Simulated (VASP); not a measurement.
# Band-edge properties of BeSe, part 4 of 6

Aim: the gap of BeSe, the masses at its band edges and their response to strain. The start is a cell from a database of measured crystal structures.

VASP 6.6.1, plane waves and PAW; the level of theory is named at each step.

So far, least gap on mesh and path (eV): step 3 (bands on a dense mesh, LDA) 2.38; step 5 (bands with spin-orbit coupling, LDA, spin-orbit coupling) 2.23.

The database entry behind the starting cell differs from later determinations by our own check (about 1.3 % short), so it need not match the best structure at ambient conditions.

### 8. Bands on the mesh of the strain series

Level of this step: LDA; plane waves and PAW (Be, Se) (VASP).

The unstrained gap is taken on the mesh of the strained cells, so that mesh errors cancel.

Contents of INCAR:

```
SYSTEM = BeSe
PREC = Accurate
ENCUT = 400
EDIFF = 1E-06
NELM = 100
ISMEAR = 0
SIGMA = 0.02
LREAL = .FALSE.
ALGO = Normal
GGA = CA
NBANDS = 16
LORBIT = 11
LWAVE = .FALSE.
LCHARG = .FALSE.
KPAR = 4
ISIF = 2
```

Contents of POSCAR:

```
BeSe
1.0
    0.0000000000      2.5350000000      2.5350000000
    2.5350000000      0.0000000000      2.5350000000
    2.5350000000      2.5350000000      0.0000000000
Be Se
1 1
Direct
    0.0000000000      0.0000000000      0.0000000000
    0.2500000000      0.2500000000      0.2500000000
```

Contents of KPOINTS:

```
Automatic mesh
0
Gamma
10 10 10
0 0 0
```

Contents of KPOINTS_OPT:

```
Line mode
16
Line-mode
Reciprocal
  0.00000000   0.00000000   0.00000000 GAMMA
  0.50000000   0.00000000   0.50000000 X

  0.50000000   0.00000000   0.50000000 X
  0.50000000   0.25000000   0.75000000 W

  0.50000000   0.25000000   0.75000000 W
  0.37500000   0.37500000   0.75000000 K

  0.37500000   0.37500000   0.75000000 K
  0.00000000   0.00000000   0.00000000 GAMMA

  0.00000000   0.00000000   0.00000000 GAMMA
  0.50000000   0.50000000   0.50000000 L

  0.50000000   0.50000000   0.50000000 L
  0.62500000   0.25000000   0.62500000 U

  0.62500000   0.25000000   0.62500000 U
  0.50000000   0.25000000   0.75000000 W

  0.50000000   0.25000000   0.75000000 W
  0.50000000   0.50000000   0.50000000 L

  0.50000000   0.50000000   0.50000000 L
  0.37500000   0.37500000   0.75000000 K

  0.62500000   0.25000000   0.62500000 U
  0.50000000   0.00000000   0.50000000 X
```

The projector-augmented-wave data sets are Be and Se (LDA family, release 64).

Command:

```sh
mpirun -np 4 vasp_std
```

Output:

```text
[... set-up lines as in an earlier step ...]
 entering main loop
       N       E                     dE             d eps       ncg     rms          rms(c)
DAV:   1     0.161336170870E+02    0.16134E+02   -0.30393E+03  1504   0.345E+02
DAV:   2    -0.934955349657E+01   -0.25483E+02   -0.24475E+02  2040   0.792E+01
DAV:   3    -0.102175420645E+02   -0.86799E+00   -0.86729E+00  1800   0.137E+01
DAV:   4    -0.102197816677E+02   -0.22396E-02   -0.22396E-02  1976   0.808E-01
DAV:   5    -0.102197876970E+02   -0.60293E-05   -0.60293E-05  1808   0.405E-02    0.374E+00
DAV:   6    -0.100711497752E+02    0.14864E+00   -0.60901E-02  1880   0.893E-01    0.225E+00
DAV:   7    -0.100083656184E+02    0.62784E-01   -0.10276E-01  1952   0.118E+00    0.248E-01
DAV:   8    -0.100085913732E+02   -0.22575E-03   -0.35118E-03  1688   0.265E-01    0.258E-02
DAV:   9    -0.100085921611E+02   -0.78790E-06   -0.19967E-05  2080   0.238E-02    0.203E-02
DAV:  10    -0.100085926732E+02   -0.51213E-06   -0.44778E-06  1720   0.765E-03
   1 F= -.10008593E+02 E0= -.10008593E+02  d E =-.224441E-29
 Start KPOINTS_OPT (optional k-point list driver)
k-point batch [1-47\160]
       N       E                     dE             ncg
DAV:   1     0.478878040113E+03   -0.10992E+05     1504
DAV:   2    -0.650639410685E+03   -0.11295E+04     2040
DAV:   3    -0.686226708315E+03   -0.35587E+02     1856
DAV:   4    -0.686314980098E+03   -0.88272E-01     2000
DAV:   5    -0.686315216880E+03   -0.23678E-03     1800
DAV:   6    -0.686315217946E+03   -0.10667E-05     1784
DAV:   7    -0.686315217973E+03   -0.27204E-07     1456
[...]
k-point batch [142-160\160]
       N       E                     dE             ncg
DAV:   1     0.719726825646E+04   -0.51222E+04      608
DAV:   2     0.672805680205E+04   -0.46921E+03      808
DAV:   3     0.671303718676E+04   -0.15020E+02      808
DAV:   4     0.671299596865E+04   -0.41218E-01      704
DAV:   5     0.671299584860E+04   -0.12005E-03      840
DAV:   6     0.671299584802E+04   -0.58133E-06      632
```

Wall time 6.4 s (4 MPI ranks of Intel Xeon 6975P-C (Granite Rapids), shared host); peak memory 0.55 GiB; 19 s of CPU time.

OUTCAR, selected parts (step 8):

```text
   k-points           NKPTS =     47   k-points in BZ     NKDIM =     47   number of bands    NBANDS=     16

   NELECT =       8.0000    total number of electrons

 E-fermi :   3.8997

 k-point     1 :       0.0000    0.0000    0.0000
  band No.  band energies     occupation
      1     -10.3543      2.00000
      2       3.7474      2.00000
      3       3.7474      2.00000
      4       3.7474      2.00000
      5       8.2640      0.00000
      6       8.6794      0.00000
      7       8.6794      0.00000
      8       8.6794      0.00000
      9      15.8388      0.00000
    ...

  Total        0.1678063      0.1678063      0.1678063      0.0000000      0.0000000      0.0000000
  in kB        8.2519192      8.2519192      8.2519192      0.0000000      0.0000000      0.0000000
  external PRESSURE =       8.2519192 kB  Pullay stress =       0.0000000 kB

  FREE ENERGIE OF THE ION-ELECTRON SYSTEM (eV)
  ---------------------------------------------------
  free  energy   TOTEN  =       -10.0085926732 eV

  energy  without entropy=      -10.0085926732  energy(sigma->0) =      -10.00859267

[... 9 parts as in an earlier step ...]

[... 8 further parts left out ...]
```

Numbers from this step:

| Property | Result |
| --- | --- |
| electronic steps | 10 |
| bands | 16 |
| irreducible k points | 47 |
| free energy (TOTEN) | -10.01 eV |
| Fermi energy | 3.900 eV |
| pressure | 0.8252 GPa |
| least gap on mesh and path | 2.375 eV |
| least direct gap on mesh and path | 4.517 eV |

Electronic bands along the path, in eV, zero at the valence-band top; v1 is the highest filled band, c1 the lowest empty one:

```csv
point,v3,v2,v1,c1,c2,c3,c4
Γ,0.00,0.00,0.00,4.52,4.93,4.93,4.93
0.53 of the way,-3.28,-1.89,-1.89,3.51,5.57,8.39,8.39
X,-5.30,-2.83,-2.83,2.38,4.12,11.92,11.92
0.53 of the way,-5.03,-3.40,-3.26,3.80,5.31,9.90,10.51
W,-4.55,-4.08,-3.54,6.06,7.15,7.25,8.26
0.47 of the way,-4.73,-4.19,-2.98,4.68,6.93,8.36,9.27
K,-4.84,-4.31,-2.37,3.59,6.81,9.82,10.22
0.47 of the way,-4.03,-2.55,-0.77,5.35,6.30,6.75,7.96
Γ,0.00,0.00,0.00,4.52,4.93,4.93,4.93
0.47 of the way,-3.30,-0.61,-0.61,4.53,5.81,5.81,8.23
L,-6.01,-1.15,-1.15,4.41,5.90,5.90,9.89
0.47 of the way,-5.67,-2.62,-1.62,4.63,6.70,7.15,9.82
U,-4.84,-4.31,-2.37,3.59,6.81,9.82,10.22
0.47 of the way,-4.75,-4.22,-2.86,4.45,6.91,8.59,9.46
W,-4.55,-4.08,-3.54,6.06,7.15,7.25,8.26
0.53 of the way,-5.55,-2.86,-1.90,5.33,5.70,8.17,9.88
L,-6.01,-1.15,-1.15,4.41,5.90,5.90,9.89
0.47 of the way,-5.67,-2.62,-1.62,4.63,6.70,7.15,9.82
K,-4.84,-4.31,-2.37,3.59,6.81,9.82,10.22
jump to U,-4.84,-4.31,-2.37,3.59,6.81,9.82,10.22
0.47 of the way,-5.16,-3.47,-2.69,2.95,4.87,11.15,11.29
X,-5.30,-2.83,-2.83,2.38,4.12,11.92,11.92
```

Of the projections kept (Be, Se), the largest for each band there; the rest of the weight can lie on other orbitals:

```csv
point,v3,v2,v1,c1,c2,c3,c4
Γ,Se 0.89,Se 0.89,Se 0.89,Se 0.63,Be 0.72,Be 0.72,Be 0.72
X,Se 0.65,Se 0.74,Se 0.74,Be 0.51,Be 0.60,Be 0.59,Be 0.59
W,Se 0.60,Se 0.78,Se 0.70,Se 0.95,Be 0.71,Be 0.63,Se 0.56
K,Se 0.63,Se 0.72,Se 0.75,Be 0.52,Se 0.53,Be 0.54,Be 0.61
Γ,Se 0.89,Se 0.89,Se 0.89,Se 0.63,Be 0.72,Be 0.72,Be 0.72
L,Se 0.65,Se 0.79,Se 0.79,Be 0.57,Be 0.57,Be 0.57,Se 0.53
```

The electronic bands as a text plot (rows in eV, shown from -6.0 to 4.9 only):

```
    4.7 |++    +   +   +   +    +++++++    ++          + +++   +
    4.2 |  +    +++ +     +            ++++  +  +       +   +   +
    3.8 |   +           ++                    ++             +
    3.3 |    ++    +                                          +
    2.9 |      +                                               +
    2.4 |       +++                                             +
    2.0 |
    1.5 |
    1.1 |
    0.6 |
    0.1 |*                      ****
   -0.3 |**                   **** ***
   -0.8 | **                 *        **
   -1.2 |  **               *  **       ****           ****
   -1.7 |    *             *  *     *      **        *** * *
   -2.1 |   * *          **                  **       *   * **
   -2.6 |      **       *    * *     *      *  **   *         **
   -3.0 |        ***   *      *                    * *     *    *
   -3.5 |    *      ***    **                *   ** *          *
   -4.0 |     *      **      *        *          ***        * *
   -4.4 |      *     ******                   *****          *
   -4.9 |       *   *  ******          *      ***  *         **
   -5.3 |        ***                         *      **      *  **
   -5.8 |                               *****         ******
         Γ       X    W  K        Γ      L     U  W     L   K|U X
```

On this path the gap is indirect, 2.38 eV, with the valence top at Γ and the conduction bottom at X. The least direct gap is 4.52 eV.

### 9. Strained cell, atoms relaxed, strain hydrostatic -0.5 %

Strain can move atoms inside the cell where symmetry leaves them free, so a relaxation comes before the gap is read.

Changes to INCAR since step 8:

```diff
@@ -10,3 +10,3 @@
 GGA = CA
-NBANDS = 16
+NBANDS = 10
 LORBIT = 11
@@ -15,2 +15,5 @@
 KPAR = 4
+IBRION = 2
+NSW = 30
 ISIF = 2
+EDIFFG = -0.003
```

Contents of POSCAR:

```
BeSe
1.0
    0.0000000000      2.5223250000      2.5223250000
    2.5223250000      0.0000000000      2.5223250000
    2.5223250000      2.5223250000      0.0000000000
Be Se
1 1
Direct
    0.0000000000      0.0000000000      0.0000000000
    0.2500000000      0.2500000000      0.2500000000
```

KPOINTS is that of step 8.

Command:

```sh
mpirun -np 4 vasp_std
```

Output:

```text
[... set-up lines as in an earlier step ...]
 entering main loop
       N       E                     dE             d eps       ncg     rms          rms(c)
DAV:   1     0.171550998992E+02    0.17155E+02   -0.33595E+03   940   0.563E+02
DAV:   2    -0.930663409052E+01   -0.26462E+02   -0.25679E+02  1290   0.987E+01
DAV:   3    -0.102232509119E+02   -0.91662E+00   -0.91522E+00  1136   0.200E+01
DAV:   4    -0.102263718043E+02   -0.31209E-02   -0.31208E-02  1196   0.135E+00
DAV:   5    -0.102263803910E+02   -0.85867E-05   -0.85866E-05  1120   0.645E-02    0.381E+00
DAV:   6    -0.100695290548E+02    0.15685E+00   -0.88749E-02  1072   0.148E+00    0.229E+00
DAV:   7    -0.100036731472E+02    0.65856E-01   -0.14229E-01  1080   0.189E+00    0.267E-01
DAV:   8    -0.100038180347E+02   -0.14489E-03   -0.28703E-03  1058   0.360E-01    0.178E-02
DAV:   9    -0.100038198008E+02   -0.17661E-05   -0.16518E-05  1232   0.314E-02    0.189E-02
DAV:  10    -0.100038210231E+02   -0.12223E-05   -0.19734E-06  1078   0.883E-03    0.533E-03
DAV:  11    -0.100038209679E+02    0.55160E-07   -0.13885E-07   626   0.219E-03
   1 F= -.10003821E+02 E0= -.10003821E+02  d E =-.100038E+02
 curvature:   0.00 expect dE= 0.000E+00 dE for cont linesearch  0.000E+00
 trial: gam= 0.00000 g(F)=  0.606E-47 g(S)=  0.000E+00 ort = 0.000E+00 (trialstep = 0.100E+01)
 search vector abs. value=  0.100E-09
 reached required accuracy - stopping structural energy minimisation
```

The job ended after 2.8 s (4 MPI ranks; peak memory 0.47 GiB; 6 s of CPU time).

From OUTCAR (step 9):

```text
   ENCUT  =  400.0 eV  29.40 Ry    5.42 a.u.   5.82  5.82  5.82*2*pi/ulx,y,z

   NELECT =       8.0000    total number of electrons

 E-fermi :   4.0508

 k-point     1 :       0.0000    0.0000    0.0000
  band No.  band energies     occupation
      1     -10.3051      2.00000
      2       3.9002      2.00000
      3       3.9002      2.00000
      4       3.9002      2.00000
      5       8.5323      0.00000
      6       8.8279      0.00000
      7       8.8279      0.00000
      8       8.8279      0.00000
      9      16.0774      0.00000
    ...

  Total        0.4413036      0.4413036      0.4413036     -0.0000000      0.0000000      0.0000000
  in kB       22.0300207     22.0300207     22.0300207     -0.0000000      0.0000000      0.0000000
  external PRESSURE =      22.0300207 kB  Pullay stress =       0.0000000 kB

 POSITION                                       TOTAL-FORCE (eV/Angst)
 -----------------------------------------------------------------------------------
      0.00000      0.00000      0.00000         0.000000      0.000000      0.000000
      1.26116      1.26116      1.26116        -0.000000     -0.000000     -0.000000
 -----------------------------------------------------------------------------------
    total drift:                               -0.000000     -0.000000     -0.000000

  FREE ENERGIE OF THE ION-ELECTRON SYSTEM (eV)
  ---------------------------------------------------
  free  energy   TOTEN  =       -10.0038209679 eV

  energy  without entropy=      -10.0038209679  energy(sigma->0) =      -10.00382097

[... 5 parts as in an earlier step ...]

[... 12 further parts left out ...]
```

The forces vanish from the start, and no atom moves.

Numbers from this step:

```yaml
electronic_steps: 11
bands: 10
free_energy_toten: -10.00 eV
fermi_energy: 4.051 eV
pressure: 2.203 GPa
gap_on_the_k_mesh: 2.341 eV
least_direct_gap_on_the_k_mesh: 4.632 eV
```

### 10. Bands of the strained cell, strain hydrostatic -0.5 %

The gap is read at the strained, relaxed geometry.

Changes to INCAR since step 9:

```diff
@@ -10,3 +10,3 @@
 GGA = CA
-NBANDS = 10
+NBANDS = 16
 LORBIT = 11
@@ -15,5 +15,2 @@
 KPAR = 4
-IBRION = 2
-NSW = 30
 ISIF = 2
-EDIFFG = -0.003
```

POSCAR is that of step 9.

KPOINTS is that of step 9.

KPOINTS_OPT is that of step 8.

Command:

```sh
mpirun -np 4 vasp_std
```

Output:

```text
[... set-up lines as in an earlier step ...]
 entering main loop
       N       E                     dE             d eps       ncg     rms          rms(c)
DAV:   1     0.158619216457E+02    0.15862E+02   -0.30653E+03  1504   0.349E+02
DAV:   2    -0.940234815257E+01   -0.25264E+02   -0.24330E+02  2016   0.786E+01
DAV:   3    -0.102242179336E+02   -0.82187E+00   -0.82134E+00  1848   0.136E+01
DAV:   4    -0.102263745307E+02   -0.21566E-02   -0.21566E-02  1920   0.789E-01
DAV:   5    -0.102263804118E+02   -0.58811E-05   -0.58810E-05  1856   0.397E-02    0.381E+00
DAV:   6    -0.100694743997E+02    0.15691E+00   -0.65483E-02  1880   0.922E-01    0.229E+00
DAV:   7    -0.100035855113E+02    0.65889E-01   -0.10858E-01  1928   0.121E+00    0.256E-01
DAV:   8    -0.100038180951E+02   -0.23258E-03   -0.36241E-03  1704   0.271E-01    0.281E-02
DAV:   9    -0.100038204460E+02   -0.23509E-05   -0.18334E-05  2112   0.226E-02    0.198E-02
DAV:  10    -0.100038207849E+02   -0.33890E-06   -0.15910E-06  1712   0.579E-03
   1 F= -.10003821E+02 E0= -.10003821E+02  d E =-.238420E-40
 Start KPOINTS_OPT (optional k-point list driver)
k-point batch [1-47\160]
       N       E                     dE             ncg
DAV:   1     0.509679739070E+03   -0.11067E+05     1504
DAV:   2    -0.615212088136E+03   -0.11249E+04     2016
DAV:   3    -0.650797157543E+03   -0.35585E+02     1864
DAV:   4    -0.650886533854E+03   -0.89376E-01     1976
DAV:   5    -0.650886766338E+03   -0.23248E-03     1848
DAV:   6    -0.650886767351E+03   -0.10139E-05     1728
DAV:   7    -0.650886767383E+03   -0.31681E-07     1504
[...]
k-point batch [142-160\160]
       N       E                     dE             ncg
DAV:   1     0.773676977558E+04   -0.54386E+04      608
DAV:   2     0.726168549628E+04   -0.47508E+03      792
DAV:   3     0.724696765942E+04   -0.14718E+02      784
DAV:   4     0.724692505364E+04   -0.42606E-01      744
DAV:   5     0.724692492448E+04   -0.12916E-03      816
DAV:   6     0.724692492382E+04   -0.65567E-06      704
```

It took 6.8 s on 4 MPI ranks; peak memory 0.57 GiB; 19 s of CPU time.

Parts of OUTCAR (step 10):

```text
   NELECT =       8.0000    total number of electrons

 E-fermi :   4.0826

 k-point     1 :       0.0000    0.0000    0.0000
  band No.  band energies     occupation
      1     -10.3052      2.00000
      2       3.9002      2.00000
      3       3.9002      2.00000
      4       3.9002      2.00000
      5       8.5321      0.00000
      6       8.8279      0.00000
      7       8.8279      0.00000
      8       8.8279      0.00000
      9      16.0769      0.00000
    ...

  Total        0.4400511      0.4400511      0.4400511     -0.0000000      0.0000000      0.0000000
  in kB       21.9674986     21.9674986     21.9674986     -0.0000000      0.0000000      0.0000000
  external PRESSURE =      21.9674986 kB  Pullay stress =       0.0000000 kB

 POSITION                                       TOTAL-FORCE (eV/Angst)
 -----------------------------------------------------------------------------------
      0.00000      0.00000      0.00000        -0.000000     -0.000000      0.000000
      1.26116      1.26116      1.26116         0.000000      0.000000     -0.000000
 -----------------------------------------------------------------------------------
    total drift:                               -0.000000     -0.000000     -0.000000

  FREE ENERGIE OF THE ION-ELECTRON SYSTEM (eV)
  ---------------------------------------------------
  free  energy   TOTEN  =       -10.0038207849 eV

  energy  without entropy=      -10.0038207849  energy(sigma->0) =      -10.00382078

[... 9 parts as in an earlier step ...]

[... 8 further parts left out ...]
```

This step gave:

| Item | Value |
| --- | --- |
| electronic steps | 10 |
| bands | 16 |
| Fermi energy | 4.083 eV |
| pressure | 2.197 GPa |
| least gap on mesh and path | 2.341 eV |
| least direct gap on mesh and path | 4.632 eV |

Electronic bands along the path, in eV, zero at the valence-band top; v1 is the highest filled band, c1 the lowest empty one:

```csv
point,v3,v2,v1,c1,c2,c3,c4
Γ,0.00,0.00,0.00,4.63,4.93,4.93,4.93
0.47 of the way,-2.82,-1.66,-1.66,3.72,6.00,7.82,7.82
X,-5.38,-2.89,-2.89,2.34,4.11,12.05,12.05
0.53 of the way,-5.10,-3.47,-3.33,3.79,5.32,9.99,10.61
W,-4.62,-4.17,-3.62,6.08,7.20,7.25,8.35
0.47 of the way,-4.80,-4.28,-3.04,4.68,6.95,8.43,9.35
K,-4.91,-4.39,-2.42,3.57,6.84,9.90,10.33
0.53 of the way,-3.62,-2.17,-0.58,5.36,5.99,6.49,7.88
Γ,0.00,0.00,0.00,4.63,4.93,4.93,4.93
0.53 of the way,-3.91,-0.74,-0.74,4.56,5.92,5.92,8.85
L,-6.11,-1.17,-1.17,4.47,5.90,5.90,9.93
0.47 of the way,-5.76,-2.67,-1.65,4.64,6.76,7.17,9.89
U,-4.91,-4.39,-2.42,3.57,6.84,9.90,10.33
0.47 of the way,-4.82,-4.30,-2.92,4.44,6.93,8.65,9.55
W,-4.62,-4.17,-3.62,6.08,7.20,7.25,8.35
0.47 of the way,-5.51,-3.22,-2.16,5.40,5.85,8.80,9.75
L,-6.11,-1.17,-1.17,4.47,5.90,5.90,9.93
0.53 of the way,-5.66,-2.98,-1.77,4.49,7.19,7.51,9.58
K,-4.91,-4.39,-2.42,3.57,6.84,9.90,10.33
jump to U,-4.91,-4.39,-2.42,3.57,6.84,9.90,10.33
0.47 of the way,-5.24,-3.54,-2.75,2.92,4.87,11.26,11.41
X,-5.38,-2.89,-2.89,2.34,4.11,12.05,12.05
```

Of the projections kept (Be, Se), the largest for each band there; the rest of the weight can lie on other orbitals:

```csv
point,v3,v2,v1,c1,c2,c3,c4
Γ,Se 0.89,Se 0.89,Se 0.89,Se 0.64,Be 0.71,Be 0.71,Be 0.71
X,Se 0.65,Se 0.73,Se 0.73,Be 0.50,Be 0.60,Be 0.59,Be 0.59
W,Se 0.60,Se 0.78,Se 0.69,Se 0.95,Be 0.71,Be 0.62,Se 0.56
K,Se 0.63,Se 0.72,Se 0.74,Be 0.52,Se 0.53,Be 0.54,Be 0.61
Γ,Se 0.89,Se 0.89,Se 0.89,Se 0.64,Be 0.71,Be 0.71,Be 0.71
L,Se 0.65,Se 0.79,Se 0.79,Be 0.56,Be 0.57,Be 0.56,Se 0.52
```

The electronic bands as a text plot (rows in eV, shown from -6.1 to 4.9 only):

```
    4.7 |++    +   ++  +   +    +++++++++++++          +++++   +
    4.2 |  +    +++       +                  +  +           +   +
    3.8 |   +           ++                    ++             +
    3.3 |    ++    +                                          +
    2.9 |      +                                               +
    2.4 |       +++                                             +
    1.9 |
    1.5 |
    1.0 |
    0.6 |
    0.1 |*                      ****
   -0.4 | *                   **** ***
   -0.8 | **                 *        **
   -1.3 |  **               *  **       ****           ****
   -1.7 |    *             *  *     *      **        *** * *
   -2.2 |   * *          **                  ***      *   * **
   -2.7 |      ***      *    * *     *      *   *   *         ***
   -3.1 |    *    **   *      *                    * *     *    *
   -3.6 |     *     ***    **                *   ** *          *
   -4.0 |            **      *        *          ***        * *
   -4.5 |      *     ******                   *****          *
   -5.0 |       *   *  ******          *      ***  *         **
   -5.4 |        ***                    *    *      **      *  **
   -5.9 |                                ****         ******
         Γ       X    W  K        Γ      L     U  W     L   K|U X
```

On this path the gap is indirect, 2.34 eV, with the valence top at Γ and the conduction bottom at X. The least direct gap is 4.63 eV.

[end of part 4 of 6]

[Lines on the potential files, build, host, timing and source positions are cut from VASP's logs without a mark.]

[Logs are printed without paths, hosts, clocks, repeated set-up lines and the standing remarks that a program may print on its own settings, such as how far it seeks lower states.]

[Hosts, paths, dates, database ids (printed as entryN), source tags and the programs' standing remarks are cut or masked in the printed files.]

[In band tables of VASP the shares of atoms and orbitals are scaled to a sum of 1 inside the atoms' spheres.]
